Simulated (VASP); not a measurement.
# CuPd (P4/mmm) in VASP: notebook, part 2 of 2

VASP 6.6.1. The steps go on from the part before.

## (3) Single point, PBEsol (strain -0.0150 x Voigt [1, 1, 0, 0, 0, 0])

File INCAR:

```
PREC = Accurate
ENCUT = 520
EDIFF = 1E-7
ISMEAR = 0
SIGMA = 0.15
LREAL = F
LASPH = T
NELM = 80
ALGO = Fast
ISIF = 2
LWAVE = F
LCHARG = F
GGA = PS
NBANDS = 18
```

File KPOINTS:

```
regular mesh
0
Gamma
  16 16 16
```

File POSCAR:

```
CuPd
1.0
    2.9431800000      0.0000000000      0.0000000000
    0.0000000000      2.9431800000      0.0000000000
    0.0000000000      0.0000000000      2.9880000000
Cu Pd
1 1
Direct
    0.0000000000      0.0000000000      0.0000000000
    0.5000000000      0.5000000000      0.5000000000
```

Potentials or basis: VASP PAW PBE potentials, release 64 (Cu, Pd).

Launch:

```
cat potpaw_PBE.64/Cu/POTCAR potpaw_PBE.64/Pd/POTCAR > POTCAR
mpirun -np 1 vasp_std > vasp.out
```

OUTCAR:

```text
PREC = Accurate
   ENCUT = 520
   EDIFF = 1E-7
   ISMEAR = 0
   LREAL = F
   LASPH = T
   NELM = 80
   ISIF = 2
   GGA = PS

 ion  position               nearest neighbor table
   1  0.000  0.000  0.000-   2 2.56   2 2.56   2 2.56   2 2.56   2 2.56   2 2.56   2 2.56   2 2.56

   2  0.500  0.500  0.500-   1 2.56   1 2.56   1 2.56   1 2.56   1 2.56   1 2.56   1 2.56   1 2.56

  LATTYP: Found a simple tetragonal cell.
 ALAT       =     2.9431800000
 C/A-ratio  =     1.0152284264

  Lattice vectors:

 A1 = (   2.9431800000,   0.0000000000,   0.0000000000)
 A2 = (   0.0000000000,   2.9431800000,   0.0000000000)
 A3 = (   0.0000000000,   0.0000000000,   2.9880000000)

Analysis of symmetry for initial positions (statically):
=====================================================================
 Subroutine PRICEL returns:
 Original cell was already a primitive cell.

 Routine SETGRP: Setting up the symmetry group for a
 simple tetragonal supercell.

 Subroutine GETGRP returns: Found 16 space group operations
 (whereof 16 operations were pure point group operations)
 out of a pool of 16 trial point group operations.

The static configuration has the point symmetry D_4h.

Analysis of symmetry for dynamics (positions and initial velocities):
=====================================================================
 Subroutine PRICEL returns:
 Original cell was already a primitive cell.

 Routine SETGRP: Setting up the symmetry group for a
 simple tetragonal supercell.

 Subroutine GETGRP returns: Found 16 space group operations
 (whereof 16 operations were pure point group operations)
 out of a pool of 16 trial point group operations.

The dynamic configuration has the point symmetry D_4h.

 Subroutine INISYM returns: Found 16 space group operations
 (whereof 16 operations are pure point group operations),
 and found     1 'primitive' translations

----------------------------------------------------------------------------------------

[... 107 lines left out ...]
   ISMEAR =     0;   SIGMA  =   0.15  broadening in eV -4-tet -1-fermi 0-gaus
   EFERMI_NEDOS =   21; number of points for ismear=-14 and -15
   IALGO  =     68    algorithm
   IMIX   =      4    mixing-type and parameters
     AMIX     =   0.40;   BMIX     =  1.00
     AMIX_MAG =   1.60;   BMIX_MAG =  1.00
  volume/ion in A,a.u.               =      12.94        87.33
  Fermi-wavevector in a.u.,A,eV,Ry     =   1.526897  2.885418 31.720835  2.331416
  Thomas-Fermi vector in A             =   2.634868
   LORBIT       =      0    0 simple, 1 ext, 2 COOP (PROOUT), +10 PAW based schemes
   GGA     = PS    functional components
   LHFCALC =     F    Hartree Fock is set to
   AEXX    =    0.0000 exact exchange contribution
   IVDW    =     0    specifies the selected vdW correction
   LEPSILON=     F    determine dielectric tensor
   LRPA    =     F    only Hartree local field effects (RPA)
 non-spin polarized calculation
 RMM-DIIS sequential band-by-band and
 Gauss-broadening in eV      SIGMA  =   0.15
  energy-cutoff  :      520.00
  volume of cell :       25.88
 maximum number of plane-waves:       723
 NGX is ok and might be reduce to    24
   NGX = 11   NGY = 11   NGZ = 11

 number of electron      21.0000013 magnetization

 Free energy of the ion-electron system (eV)
  ---------------------------------------------------
  ext. energy  EPLUGINS =         0.00000000
  ---------------------------------------------------
  free energy    TOTEN  =       -10.50097222 eV

  energy without entropy =      -10.48513693  energy(sigma->0) =      -10.49305458

 E-fermi :   8.6195     XC(G=0): -13.3121

 val. band max:        8.6165873864   @ k =   0.4375   0.0000   0.5000
 cond. band min:       8.6196370619   @ k =   0.4375   0.0000   0.5000
 fundamental gap:      0.0030496755
 Fermi energy:         8.6194910378

 k-point     1 :       0.0000    0.0000    0.0000
  band No.  band energies     occupation
      1       0.5900      2.00000
      2       3.8910      2.00000
      3       3.9020      2.00000
      4       6.0643      2.00000
      5       6.0643      2.00000
      6       6.1439      2.00000
[... 481 lines left out ...]
      5       5.9265      2.00000
      6       6.1710      2.00000
[... 10 lines left out ...]
     17      25.0254      0.00000
     18      27.8992      0.00000

 [... further k-points ...]
[... 5 lines left out ...]
  --------------------------------------------------------------------------------------
  -------------------------------------------------------------------------------------
  Total        0.1850026      0.1850026      0.1082290      0.0000000      0.0000000     -0.0000000
  in kB       11.4518084     11.4518084      6.6994633      0.0000000      0.0000000     -0.0000000
  external PRESSURE =       9.8676933 kB  Pullay stress =       0.0000000 kB

 VOLUME and BASIS-vectors are now :
 -----------------------------------------------------------------------------
  energy-cutoff  :      520.00
  volume of cell :       25.88
      direct lattice vectors                 reciprocal lattice vectors
     2.943180000  0.000000000  0.000000000     0.339768550  0.000000000  0.000000000
     0.000000000  2.943180000  0.000000000     0.000000000  0.339768550  0.000000000
     0.000000000  0.000000000  2.988000000     0.000000000  0.000000000  0.334672021

 POSITION                                       TOTAL-FORCE (eV/Angst)
 -----------------------------------------------------------------------------------
      0.00000      0.00000      0.00000         0.000000      0.000000      0.000000
      1.47159      1.47159      1.49400         0.000000      0.000000      0.000000
 -----------------------------------------------------------------------------------
    total drift:                                0.000000      0.000000     -0.000000

  FREE ENERGIE OF THE ION-ELECTRON SYSTEM (eV)
  ---------------------------------------------------
  free  energy   TOTEN  =       -10.5009722213 eV

  energy  without entropy=      -10.4851369306  energy(sigma->0) =      -10.49305458
```

OSZICAR:

```text
N       E                     dE             d eps       ncg     rms          rms(c)
DAV:   1     0.114092399721E+03    0.11409E+03   -0.10379E+04 16214   0.167E+03
DAV:   2    -0.761913301730E+01   -0.12171E+03   -0.11376E+03 14716   0.280E+02
DAV:   3    -0.120355672396E+02   -0.44164E+01   -0.42705E+01 17082   0.633E+01
DAV:   4    -0.121054377592E+02   -0.69871E-01   -0.69805E-01 18702   0.648E+00
DAV:   5    -0.121077208304E+02   -0.22831E-02   -0.22829E-02 19398   0.121E+00    0.138E+01
RMM:   6    -0.130797200850E+02   -0.97200E+00   -0.13382E+01 17159   0.555E+01    0.109E+01
RMM:   7    -0.105112713648E+02    0.25684E+01   -0.34761E+00 16815   0.294E+01    0.238E+00
RMM:   8    -0.105062074740E+02    0.50639E-02   -0.15769E-01 17059   0.583E+00    0.145E+00
RMM:   9    -0.105021476257E+02    0.40598E-02   -0.25912E-02 17745   0.245E+00    0.580E-01
RMM:  10    -0.105012617454E+02    0.88588E-03   -0.11396E-02 18543   0.144E+00    0.210E-01
RMM:  11    -0.105009020820E+02    0.35966E-03   -0.23400E-03 19671   0.732E-01    0.450E-02
RMM:  12    -0.105009661394E+02   -0.64057E-04   -0.68313E-04 20827   0.254E-01    0.263E-02
RMM:  13    -0.105009759318E+02   -0.97924E-05   -0.12211E-04 20331   0.160E-01    0.302E-02
RMM:  14    -0.105009775553E+02   -0.16235E-05   -0.61850E-05 22247   0.674E-02    0.228E-02
RMM:  15    -0.105009814626E+02   -0.39073E-05   -0.10182E-05 19309   0.347E-02    0.233E-02
RMM:  16    -0.105009719727E+02    0.94899E-05   -0.22274E-05 18638   0.721E-02    0.317E-03
RMM:  17    -0.105009721907E+02   -0.21807E-06   -0.20019E-06 20950   0.112E-02    0.139E-03
RMM:  18    -0.105009722213E+02   -0.30599E-07   -0.38532E-07 15796   0.587E-03
   1 F= -.10500972E+02 E0= -.10493055E+02  d E =-.158353E-01
```

It took 3.7 min on 1 thread of Intel Xeon Platinum 8259CL at 2.50GHz (Skylake/Cascade Lake), shared host; peak memory 0.31 GiB.

What came out:

- Free energy: -10.5010 eV
- Pressure: 1.0 GPa
- Band gap on the k mesh: zero (an odd number of electrons rules out a gap without spin polarisation)

Caveat: the cell differs from its parent crystal (strain -0.0150 x Voigt [1, 1, 0, 0, 0, 0]); the PAW data sets were made with another functional, which shifts forces and pressure a little.
